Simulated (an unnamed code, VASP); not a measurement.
# Cross-check of Cu15Pd17 (Pd0.52Cu0.48, fcc) between VASP and the unnamed code

Aim: how closely do two programs agree when they are given the same cell, functional and k mesh? The cell is invented: As first built, before any earlier steps moved the atoms or strained the cell (in the runner's words): 2x2x2 conventional cells of the Pd type (32 atoms: 15 Cu, 17 Pd); Pd/Cu share their sites, one random draw; start lattice by linear mixing of the end members' cells; atoms moved at random by 0.02 A. It may not be a known or stable phase. Of the first pair: The structure shown is the start of the unnamed-code relaxation below; VASP solves that cell, so the two are compared at the walk's first step.

Main program and level: unnamed code; plane waves, with VASP 6.6.1 beside it; PBE.

## 1. The structure

The cell holds 32 atoms: 15 Cu and 17 Pd. Cell: a = 7.519 Å, b = 7.519 Å, c = 7.519 Å, α = 90.0°, β = 90.0°, γ = 90.0°. It derives from Pd (Pd type, space group 225), repeated 2×2×2. As first built, before any earlier steps moved the atoms or strained the cell (in the runner's words): 2x2x2 conventional cells of the Pd type (32 atoms: 15 Cu, 17 Pd); Pd/Cu share their sites, one random draw; start lattice by linear mixing of the end members' cells; atoms moved at random by 0.02 A.

## 2. The unnamed code: relaxation, PBE

The unnamed code runs on its default PAW (the set named soft_2) files.

The two programs are compared at the cell with which this relaxation starts, whose forces are those of its first step.

input.yaml reads:

```yaml
crystal:
  lattice:
    - [7.51912, 0.0, 0.0]
    - [0.0, 7.51912, 0.0]
    - [0.0, 0.0, 7.51912]
  atoms:
    - { symbol: Cu, position: [0.24663, 0.00072, 0.25042] }
    - { symbol: Cu, position: [0.9995, 0.99331, 0.49857] }
    - { symbol: Cu, position: [0.99987, 0.2503, 0.74593] }
    - { symbol: Cu, position: [0.24873, 0.9974, 0.74785] }
    - { symbol: Cu, position: [0.00282, 0.49785, 0.99991] }
    - { symbol: Cu, position: [0.25235, 0.49845, 0.2497] }
    - { symbol: Cu, position: [0.00029, 0.50017, 0.49674] }
    - { symbol: Cu, position: [0.0002, 0.75361, 0.74588] }
    - { symbol: Cu, position: [0.25229, 0.75032, 0.49829] }
    - { symbol: Cu, position: [0.50532, 0.00203, 0.99681] }
    - { symbol: Cu, position: [0.7502, 0.25153, 0.4995] }
    - { symbol: Cu, position: [0.50182, 0.74982, 0.25177] }
    - { symbol: Cu, position: [0.75383, 0.4982, 0.25054] }
    - { symbol: Cu, position: [0.49877, 0.50034, 0.49684] }
    - { symbol: Cu, position: [0.49846, 0.74948, 0.75239] }
    - { symbol: Pd, position: [0.00305, 0.99648, 0.99789] }
    - { symbol: Pd, position: [0.00172, 0.2447, 0.24877] }
    - { symbol: Pd, position: [0.24974, 0.25334, 0.00183] }
    - { symbol: Pd, position: [0.24913, 0.24902, 0.49933] }
    - { symbol: Pd, position: [0.00405, 0.74886, 0.24919] }
    - { symbol: Pd, position: [0.25094, 0.74968, 0.99948] }
    - { symbol: Pd, position: [0.24704, 0.49997, 0.74882] }
    - { symbol: Pd, position: [0.5031, 0.25174, 0.24994] }
    - { symbol: Pd, position: [0.75178, 0.9991, 0.2528] }
    - { symbol: Pd, position: [0.74999, 0.25155, 0.99657] }
    - { symbol: Pd, position: [0.50092, 0.99551, 0.49459] }
    - { symbol: Pd, position: [0.49919, 0.24761, 0.75044] }
    - { symbol: Pd, position: [0.75597, 0.99779, 0.74834] }
    - { symbol: Pd, position: [0.50055, 0.50131, 0.99953] }
    - { symbol: Pd, position: [0.74945, 0.75187, 0.00138] }
    - { symbol: Pd, position: [0.74725, 0.49979, 0.75009] }
    - { symbol: Pd, position: [0.7472, 0.75069, 0.49772] }
kpoints:
  mp_grid: { grid: [3, 3, 3] }
hamiltonian:
  xc: pbe
scf:
  occupations: { method: methfessel_paxton, width: 0.15 }
output:
  forces: true
  stress: true
relax:
  f_tol: 0.02
  max_steps: 45
  cell: { stress_tol: 0.1 }
```

Run with:

```bash
> dft run input.yaml --threads 4 --pin off --max-ram 15360MiB --backend cpu --events-out ev --progress --plain --runs-dir out
```

Numbers of over 12 decimals in the logs are rounded to 6 here.

Log:

```text
The last accepted step is kept in <dir> (removed where the run ends without a failure and the disk answers)
Engine: dft, aarch64-unknown-linux-gnu
Pseudopotentials: kind: paw
Pseudopotential: Cu, paw, valence charge 19, recommended cutoff 420 eV (normal), Cu.paw
Pseudopotential: Pd, paw, valence charge 18, recommended cutoff 420 eV (normal), Pd.paw
Functional definition: PBE
  parameter kappa = 0.804
  parameter beta = 0.066725
  exchange = pbe_x(kappa = kappa, mu = beta*pi^2/3)
  correlation = pbe_c(beta = beta)
Crystal: 32 atoms, lattice volume = 425.110 Å³
Basis set: ecut = 420 eV, 8289 PW (Γ), exchange–correlation on 108×108×108 points (8 copies of the dense FFT grid, shifted against one another)
Bands: 355, of which v1, the nominal top of the filled ones, is band 296 counted from 1 (295 counted from 0)
Symmetry: 1 space group operations
Space group: P1 (ITA 1), of the structure as read, at distance tolerance 7.5e-5 Å
k-points: 14 of 27 (time reversal used)
Non-local potential: Cu, projectors of the file, l = 0: 3, l = 1: 2, l = 2: 3, l = 3: 1
Non-local potential: Pd, projectors of the file, l = 0: 2, l = 1: 2, l = 2: 2, l = 3: 1
PAW form: soft (Blöchl's): semilocal exchange-correlation on the pseudo side does not see the compensation charge
PAW one-centre angular grid: Cu, 590 points (default); XC on 64 Gauss nodes
PAW one-centre angular grid: Pd, 590 points (default); XC on 64 Gauss nodes
Initial density: superposition of atomic densities (neutral atoms: chi_scale 0, normalization atom), corrected by the library's trained network
Initial wavefunctions: pseudopotential atomic-orbital guess
Functional: x = pbe(κ = 0.804, μ = 0.219515), c = pbe(β = 0.066725)
SCF iter   1: F=—  HF=-217917.637738 eV  |F-HF|=—  |Δ(HF+E_count)|=         —  Δρ=7.23e-3  dr2=2.52e-1  ethr=1.77e-3  ⟨swp⟩=5.0  Hψ=17380  notcnv=0  defer=435
preconditioner: auto → Kerker (q_TF=auto, 2.882 Å⁻¹)  [metal: Δε(μ)=0.014 eV  Ē_g=9.368 eV  σ=0.150 eV  W_gap=0.08  n_scr=170 (ndim 8)  ℏωp=33.0 eV  f_vac=0.000  D(μ)=13.04/eV (n_scr^D=80)]
SCF iter   2: F=—  HF=-217917.610573 eV  |F-HF|=—  |Δ(HF+E_count)|=   2.72e-2  S|Δr|=    0.00e0  Δρ=2.93e-3  dr2=7.20e-2  ethr=4.27e-5  ⟨swp⟩=2.0  Hψ=6439  notcnv=0  defer=439
SCF iter   3: F=—  HF=-217917.602049 eV  |F-HF|=—  |Δ(HF+E_count)|=   8.52e-3  S|Δr|=    0.00e0  Δρ=1.69e-3  dr2=2.45e-2  ethr=1.22e-5  ⟨swp⟩=2.1  Hψ=8446  notcnv=0  defer=439
SCF iter   4: F=—  HF=-217917.599406 eV  |F-HF|=—  |Δ(HF+E_count)|=   2.64e-3  S|Δr|=    0.00e0  Δρ=4.76e-4  dr2=3.30e-3  ethr=4.15e-6  ⟨swp⟩=2.0  Hψ=5187  notcnv=0  defer=439
SCF iter   5: F=—  HF=-217917.599086 eV  |F-HF|=—  |Δ(HF+E_count)|=   3.20e-4  S|Δr|=    0.00e0  Δρ=1.67e-4  dr2=3.16e-4  ethr=5.59e-7  ⟨swp⟩=2.0  Hψ=6533  notcnv=0  defer=439
SCF iter   6: F=—  HF=-217917.599046 eV  |F-HF|=—  |Δ(HF+E_count)|=   4.04e-5  S|Δr|=    0.00e0  Δρ=9.83e-5  dr2=3.90e-5  ethr=5.35e-8  ⟨swp⟩=2.0  Hψ=8279  notcnv=0  defer=439
SCF iter   7: F=—  HF=-217917.597324 eV  |F-HF|=—  |Δ(HF+E_count)|=   1.72e-3  S|Δr|=    0.00e0  Δρ=6.57e-5  dr2=2.34e-5  ethr=6.60e-9  ⟨swp⟩=2.0  Hψ=8306  notcnv=0  defer=439
SCF iter   8: F=—  HF=-217917.597321 eV  |F-HF|=—  |Δ(HF+E_count)|=   2.70e-6  S|Δr|=    0.00e0  Δρ=1.84e-5  dr2=2.56e-6  ethr=3.96e-9  ⟨swp⟩=2.0  Hψ=8253  notcnv=0  defer=439
SCF iter   9: F=—  HF=-217917.597321 eV  |F-HF|=—  |Δ(HF+E_count)|=   1.86e-7  S|Δr|=    0.00e0  Δρ=4.94e-6  dr2=2.32e-7  ethr=4.34e-10  ⟨swp⟩=2.0  Hψ=8286  notcnv=0  defer=439
SCF iter  10: F=-217917.597321 eV  HF=-217917.597321 eV  |F-HF|=1.05e-7  |Δ(HF+E_count)|=   4.25e-9  S|Δr|=    0.00e0  Δρ=3.98e-6  dr2=9.07e-8  ethr=1.69e-11  ⟨swp⟩=3.0  Hψ=13311  notcnv=0
SCF 1 converged in 10 iterations: F = -217917.597321 eV  dr2 = 9.07e-8
  greatest PAW one-centre occupation: 1.000 electrons in one spin orbital (limit 2), on the Cu atom at site 9 (counted from 0), in its partial waves of l = 0
relax step   1: F+E_penalty+E_count = -217917.59732103 eV  Δ(F+E_penalty+E_count) = +0.000e0 eV  max|allowed force component| = 1.170e0 eV/Å  Δτ_max = 0.0000 Å  P = +8.682 GPa  Ω = 425.110 Å³  (10 SCF iters, dr2 threshold 1.00e-7 eV, accepted)
[...]
relax step   4: F+E_penalty+E_count = -217918.59936392 eV  Δ(F+E_penalty+E_count) = -1.663e-2 eV  max|allowed force component| = 5.100e-3 eV/Å  Δτ_max = 0.0304 Å  P = -0.006 GPa  Ω = 444.693 Å³  energy of the carried Pulay correction = -1.153e-2 eV  (8 SCF iters, dr2 threshold 7.03e-7 eV, accepted)
[...]
relax step   5: F+E_penalty+E_count = -217918.60864656 eV  Δ(F+E_penalty+E_count) = -9.283e-3 eV  max|allowed force component| = 5.295e-3 eV/Å  Δτ_max = 0.0000 Å  P = -0.043 GPa  Ω = 444.693 Å³  stress off target by 5.28e-2 GPa  SCF on the basis re-selected at this cell (its energy is not comparable with the rows above)  (7 SCF iters)
basis re-selected at this cell: Δ(F+E_penalty+E_count) = -9.283e-3 eV, ΔP = -0.037 GPa vs the last step (what re-selecting the basis moved, of the pressure what is left beyond the Pulay correction that the steps carried, after the strain that the cell walked since its last selection, with what the two solves' SCF thresholds leave and, on support functions, any second-order correction that the steps lacked; it is no m [...]
SCF converged after 7 iterations
Stability not checked: this state was not tested for a lower state beside it, because cold or Methfessel-Paxton smearing, or corrected tetrahedra, fill the levels in a way that the test cannot read (fill_not_monotonic; see scf.lower_state_search)
Free energy (F): -217918.608647 eV
Harris-Foulkes:  -217918.608647 eV  (|F-HF|=3.20e-10)
Internal energy: -217918.640528 eV  (E = F + TS)
E sigma→0 (E₀):  -217918.616617 eV
Entropy (-TS):   0.031882 eV (0.996 meV/atom)
Fermi energy:    17.587704 eV
--- Per-component energies (eV) ---
  E_band       = -7982.116481
  E_kinetic    = 13234.019846
  E_local      = -94104.303038  (includes V_loc(G=0)·N_el)
  E_nonlocal   = 9581.546265
  E_hartree    = 40540.324708
  E_xc         = -4203.284378
  E_vxc        = -5320.881208  (∫ρ·V_xc dr)
  E_paw        = -88738.079195  (= ΣΔE_a)
  E_vpaw       = -12453.157551  (= ΣTr[D̂ρ^β])
  E_aug_tail   = 0.008686  (compensation charges beyond the density's cutoff)
  E_ewald      = -94228.873423
  E_smearing   = 0.031882  (= −TS)
  E_closure    = -0.000000  (closes the sum)
  Σ components = -217918.608647   (vs F -217918.608647, Δ=0.00e0)
--- Forces (eV/Å), atoms counted from 1 ---
  atom   1  Cu     0.00038916    -0.00000793    -0.00110951
  atom   2  Cu     0.00038234     0.00200224     0.00083431
  atom   3  Cu    -0.00054232     0.00039972     0.00055026
  atom   4  Cu     0.00018359     0.00213354     0.00155307
  atom   5  Cu    -0.00094689    -0.00053784    -0.00139652
  atom   6  Cu    -0.00161313     0.00025688    -0.00198430
  atom   7  Cu     0.00079081     0.00065773    -0.00086346
  atom   8  Cu     0.00118980    -0.00150708     0.00265064
  atom   9  Cu    -0.00229411    -0.00037474     0.00200000
  atom  10  Cu     0.00016399    -0.00024004     0.00101187
  atom  11  Cu     0.00191264    -0.00048439     0.00018070
  atom  12  Cu     0.00089743    -0.00025952    -0.00245320
  atom  13  Cu    -0.00016774     0.00009696    -0.00020358
  atom  14  Cu    -0.00043015     0.00065921    -0.00230949
  atom  15  Cu     0.00038728    -0.00092915    -0.00013514
  atom  16  Pd    -0.00069432    -0.00217041    -0.00354039
  atom  17  Pd    -0.00276357     0.00529452    -0.00091942
  atom  18  Pd     0.00289818    -0.00103008    -0.00234796
  atom  19  Pd    -0.00322996     0.00221807    -0.00344795
  atom  20  Pd     0.00031070    -0.00047466    -0.00114822
  atom  21  Pd     0.00065489     0.00126262    -0.00025470
  atom  22  Pd     0.00030393    -0.00351057     0.00101203
  atom  23  Pd    -0.00198861     0.00217184     0.00186666
  atom  24  Pd     0.00032582    -0.00341212    -0.00398448
  atom  25  Pd     0.00431725     0.00438809     0.00020903
  atom  26  Pd    -0.00239357    -0.00242910     0.00129509
  atom  27  Pd    -0.00353259     0.00051029     0.00499388
  atom  28  Pd     0.00022271     0.00002730    -0.00090506
  atom  29  Pd    -0.00262965     0.00041870     0.00302228
  atom  30  Pd    -0.00080600     0.00145277     0.00190331
  atom  31  Pd     0.00521767    -0.00364013     0.00036950
  atom  32  Pd     0.00348791    -0.00294235     0.00355077
  max |Σ_I F_I| component: 3.49e-6 eV/Å
--- Stress (GPa, compression-positive) ---
       -0.038790       0.002747       0.006329
        0.002747      -0.046244      -0.004379
        0.006329      -0.004379      -0.044582
  P = ⅓ Tr σ = -0.0432 GPa (-0.432 kbar)
--- Relaxed structure (4 steps of the walk, 4 accepted, 1 SCFs on fresh bases) ---
  F+E_penalty+E_count = -217918.60864656 eV   max|allowed force component| = 5.295e-3 eV/Å   (the final SCF, on the basis selected at the relaxed cell)
  cell:  # Å, volume = 444.6929 Å³
    - [7.637569, -0.019546, 0.00608979]
    - [-0.019546, 7.638678, -0.00617252]
    - [0.00608979, -0.00617252, 7.622373]
  atoms:
    - { symbol: Cu, position: [0.250133, -0.00142321, 0.250308] }
    - { symbol: Cu, position: [1.005277, 0.995213, 0.499434] }
    - { symbol: Cu, position: [1.001178, 0.248043, 0.745288] }
    - { symbol: Cu, position: [0.247582, 0.994225, 0.746196] }
    - { symbol: Cu, position: [0.0043968, 0.503173, 0.999061] }
    - { symbol: Cu, position: [0.253678, 0.501907, 0.254936] }
    - { symbol: Cu, position: [0.00122422, 0.500006, 0.499010] }
    - { symbol: Cu, position: [0.00314641, 0.752441, 0.743039] }
    - { symbol: Cu, position: [0.249491, 0.748135, 0.498906] }
    - { symbol: Cu, position: [0.501917, 0.000723668, 0.998949] }
    - { symbol: Cu, position: [0.753500, 0.252359, 0.498999] }
    - { symbol: Cu, position: [0.495528, 0.746338, 0.251801] }
    - { symbol: Cu, position: [0.749287, 0.499920, 0.252669] }
    - { symbol: Cu, position: [0.496539, 0.503962, 0.498594] }
    - { symbol: Cu, position: [0.499784, 0.748966, 0.747708] }
    - { symbol: Pd, position: [0.00381726, 0.998082, 0.995035] }
    - { symbol: Pd, position: [-0.00161874, 0.258825, 0.254184] }
    - { symbol: Pd, position: [0.248442, 0.248237, -0.00216045] }
    - { symbol: Pd, position: [0.241549, 0.247099, 0.501802] }
    - { symbol: Pd, position: [0.010014, 0.741811, 0.255415] }
    - { symbol: Pd, position: [0.257874, 0.756608, 0.999040] }
    - { symbol: Pd, position: [0.243042, 0.508876, 0.742590] }
    - { symbol: Pd, position: [0.500964, 0.253732, 0.257469] }
    - { symbol: Pd, position: [0.749955, 0.998170, 0.254453] }
    - { symbol: Pd, position: [0.754367, 0.253081, 0.998976] }
    - { symbol: Pd, position: [0.489520, 0.988311, 0.498971] }
    - { symbol: Pd, position: [0.499404, 0.248709, 0.743549] }
    - { symbol: Pd, position: [0.755027, 0.999719, 0.740449] }
    - { symbol: Pd, position: [0.499351, 0.502541, 1.002964] }
    - { symbol: Pd, position: [0.749423, 0.747282, 0.000135373] }
    - { symbol: Pd, position: [0.760086, 0.497178, 0.743874] }
    - { symbol: Pd, position: [0.748272, 0.740290, 0.496206] }
```

It took 11 min on 4 threads of Arm Neoverse V1, shared host; peak memory 3.9 GiB.

The column dr2 measures how far the density is from self-consistency, as an energy; F and HF (Harris–Foulkes) agree once it is small.

## 3. VASP: single point, PBE, start cell, pair 1

The same cell, functional, mesh and smearing now go to VASP, with its own data sets.

Lines of VASP's logs that name or quote its potential files are left out.

INCAR reads:

```
SYSTEM = Cu15Pd17
PREC = Accurate
ENCUT = 520
EDIFF = 1E-06
NELM = 120
ISMEAR = 1
SIGMA = 0.15
LREAL = Auto
ALGO = Normal
GGA = PE
NBANDS = 196
LASPH = .TRUE.
LORBIT = 11
LWAVE = .FALSE.
LCHARG = .FALSE.
ISIF = 2
GGA_COMPAT = .FALSE.
KPAR = 4
```

POSCAR reads:

```
Cu15Pd17
1.0
    7.5191200000      0.0000000000      0.0000000000
    0.0000000000      7.5191200000      0.0000000000
    0.0000000000      0.0000000000      7.5191200000
Cu Pd
15 17
Direct
    0.2466246050      0.0007181691      0.2504149422
    0.9995052613      0.9933077275      0.4985689815
    0.9998643458      0.2502952473      0.7459250551
    0.2487259147      0.9974039515      0.7478534722
    0.0028194789      0.4978508123      0.9999042441
    0.2523433593      0.4984492866      0.2496967730
    0.0002925874      0.5001649129      0.4967336603
    0.0001994914      0.7536121248      0.7458851568
    0.2522901616      0.7503138665      0.4982896935
    0.5053250912      0.0020348126      0.9968054772
    0.7501941717      0.2515320942      0.4994999415
    0.5018140421      0.7498217877      0.2517714839
    0.7538249157      0.4981965975      0.2505346370
    0.4987684729      0.5003378055      0.4968400558
    0.4984625860      0.7494760025      0.7523885774
    0.0030455692      0.9964862909      0.9978960304
    0.0017156263      0.2446961879      0.2487658130
    0.2497366713      0.2533408165      0.0018353212
    0.2491248976      0.2490185022      0.4993270489
    0.0040563257      0.7488642288      0.2491913947
    0.2509336199      0.7496754939      0.9994786624
    0.2470368873      0.4999654215      0.7488243305
    0.5031040866      0.2517448850      0.2499361627
    0.7517768037      0.9991062784      0.2527955399
    0.7499946802      0.2515453936      0.9965660875
    0.5009229803      0.9955154327      0.4945924523
    0.4991940546      0.2476087627      0.7504335614
    0.7559661237      0.9977896350      0.7483455511
    0.5005505963      0.5013086638      0.9995318601
    0.7494494037      0.7518698997      0.0013831406
    0.7472549979      0.4997925289      0.7500877762
    0.7472018002      0.7506862505      0.4977178180
```

KPOINTS reads:

```
Automatic mesh
0
Gamma
3 3 3
0 0 0
```

The projector-augmented-wave data sets are Cu and Pd (PBE family, release 64).

Run with:

```bash
> mpirun -np 4 vasp_std
```

Log:

```text
[banner, memory and clock lines left out]
running    4 mpi-ranks, on    1 nodes
[...]
LDA part: xc-table for (Slater+PW92), standard interpolation
 POSCAR, INCAR and KPOINTS ok, starting setup
[...]
entering main loop
       N       E                     dE             d eps       ncg     rms          rms(c)
DAV:   1     0.438661664937E+04    0.43866E+04   -0.13681E+05  5496   0.249E+03
DAV:   2     0.827539679129E+03   -0.35591E+04   -0.33785E+04  5488   0.662E+02
DAV:   3    -0.422141462668E+02   -0.86975E+03   -0.78794E+03  5496   0.285E+02
DAV:   4    -0.161851920815E+03   -0.11964E+03   -0.99785E+02  8464   0.115E+02
[...]
DAV:  20    -0.146298410680E+03    0.15784E-04   -0.47466E-05  7080   0.104E-01    0.102E-02
DAV:  21    -0.146298410116E+03    0.56396E-06   -0.19047E-05  7544   0.537E-02    0.715E-03
DAV:  22    -0.146298409422E+03    0.69434E-06   -0.41817E-06  4228   0.279E-02
   1 F= -.14629841E+03 E0= -.14631134E+03  d E =0.387829E-01
```

From OUTCAR (step 3):

```text
  Total       23.0957177     23.1173902     23.5501599     -1.7581891     -0.2791740     -0.2437833
  in kB       87.0444323     87.1261127     88.7571595     -6.6263615     -1.0521665     -0.9187841
  external PRESSURE =      87.6425681 kB  Pullay stress =       0.0000000 kB

 POSITION                                       TOTAL-FORCE (eV/Angst)
 -----------------------------------------------------------------------------------
      1.85440      0.00540      1.88290         0.434038     -0.327700      0.070745
      7.51540      7.46880      3.74880         0.402310      0.225019      0.270523
      7.51810      1.88200      5.60870         0.023932     -0.031833     -0.170577
      1.87020      7.49960      5.62320        -0.013561     -0.129884     -0.118050
      0.02120      3.74340      7.51840        -0.197554      0.135853     -0.026424
      1.89740      3.74790      1.87750        -0.082564      0.333238      0.329155
      0.00220      3.76080      3.73500        -0.028506      0.003953      0.089122
      0.00150      5.66650      5.60840         0.286610     -0.352707     -0.189072
      1.89700      5.64170      3.74670        -0.044435     -0.090796      0.043943
      3.79960      0.01530      7.49510        -0.508162     -0.331829      0.147594
      5.64080      1.89130      3.75580         0.260238      0.186505      0.056624
      3.77320      5.63800      1.89310        -0.394534     -0.215139     -0.119410
      5.66810      3.74600      1.88380        -0.028983      0.060271      0.195249
      3.75030      3.76210      3.73580        -0.010673      0.211243     -0.067020
[...]
-----------------------------------------------------------------------------------
    total drift:                               -0.003909      0.007118     -0.005749

  FREE ENERGIE OF THE ION-ELECTRON SYSTEM (eV)
  ---------------------------------------------------
  free  energy   TOTEN  =      -146.2984094220 eV

  energy  without entropy=     -146.3371923314  energy(sigma->0) =     -146.31133706

[... 3 further parts left out ...]
[key lines of the parts left out:]
E-fermi :   8.9452
```

The run ends at a pressure of 8.76 GPa, with forces up to 1.2 eV/Å.

## 4. Side by side

Known differences besides the potentials themselves: the data sets hold 591 valence electrons in the unnamed code (on its default PAW (the set named soft_2) files) and 335 in VASP; the cutoff is 420 eV in the unnamed code and 520 eV in VASP (PREC = Accurate, projectors in real space). Total energies have different zeros and are not compared.

Forces on 7 of the 32 atoms, those with the largest forces and the largest differences (eV/Å; atoms numbered as in POSCAR):

```csv
atom,"unnamed code x, y, z","VASP x, y, z"
Pd17,"-0.202, 0.952, 0.742","-0.199, 0.934, 0.724"
Pd20,"0.482, -0.763, 0.777","0.469, -0.747, 0.757"
Pd22,"-0.498, 0.735, -0.791","-0.484, 0.717, -0.776"
Pd26,"-0.917, -0.191, 0.498","-0.894, -0.177, 0.494"
Pd29,"-0.027, 0.550, 0.701","-0.025, 0.535, 0.685"
Pd31,"0.904, 0.214, -0.872","0.883, 0.210, -0.853"
Pd32,"0.237, -1.170, 0.145","0.231, -1.145, 0.141"
```

The forces differ by 8.9 meV/Å r.m.s., which is 2.3 % of the r.m.s. force of 0.393 eV/Å (both taken over all components).

(Continued in part 2 of 2.)

[Lines on the potential files, build, host, timing and source positions are cut from VASP's logs without a mark.]

[Logs are printed without paths, hosts, clocks, repeated set-up lines and the standing remarks that a program may print on its own settings, such as how far it seeks lower states.]

[Hosts, paths, dates, database ids (printed as entryN), source tags and the programs' standing remarks are cut or masked in the printed files.]

[VASP runs that did not converge can be left out without a line of their own.]
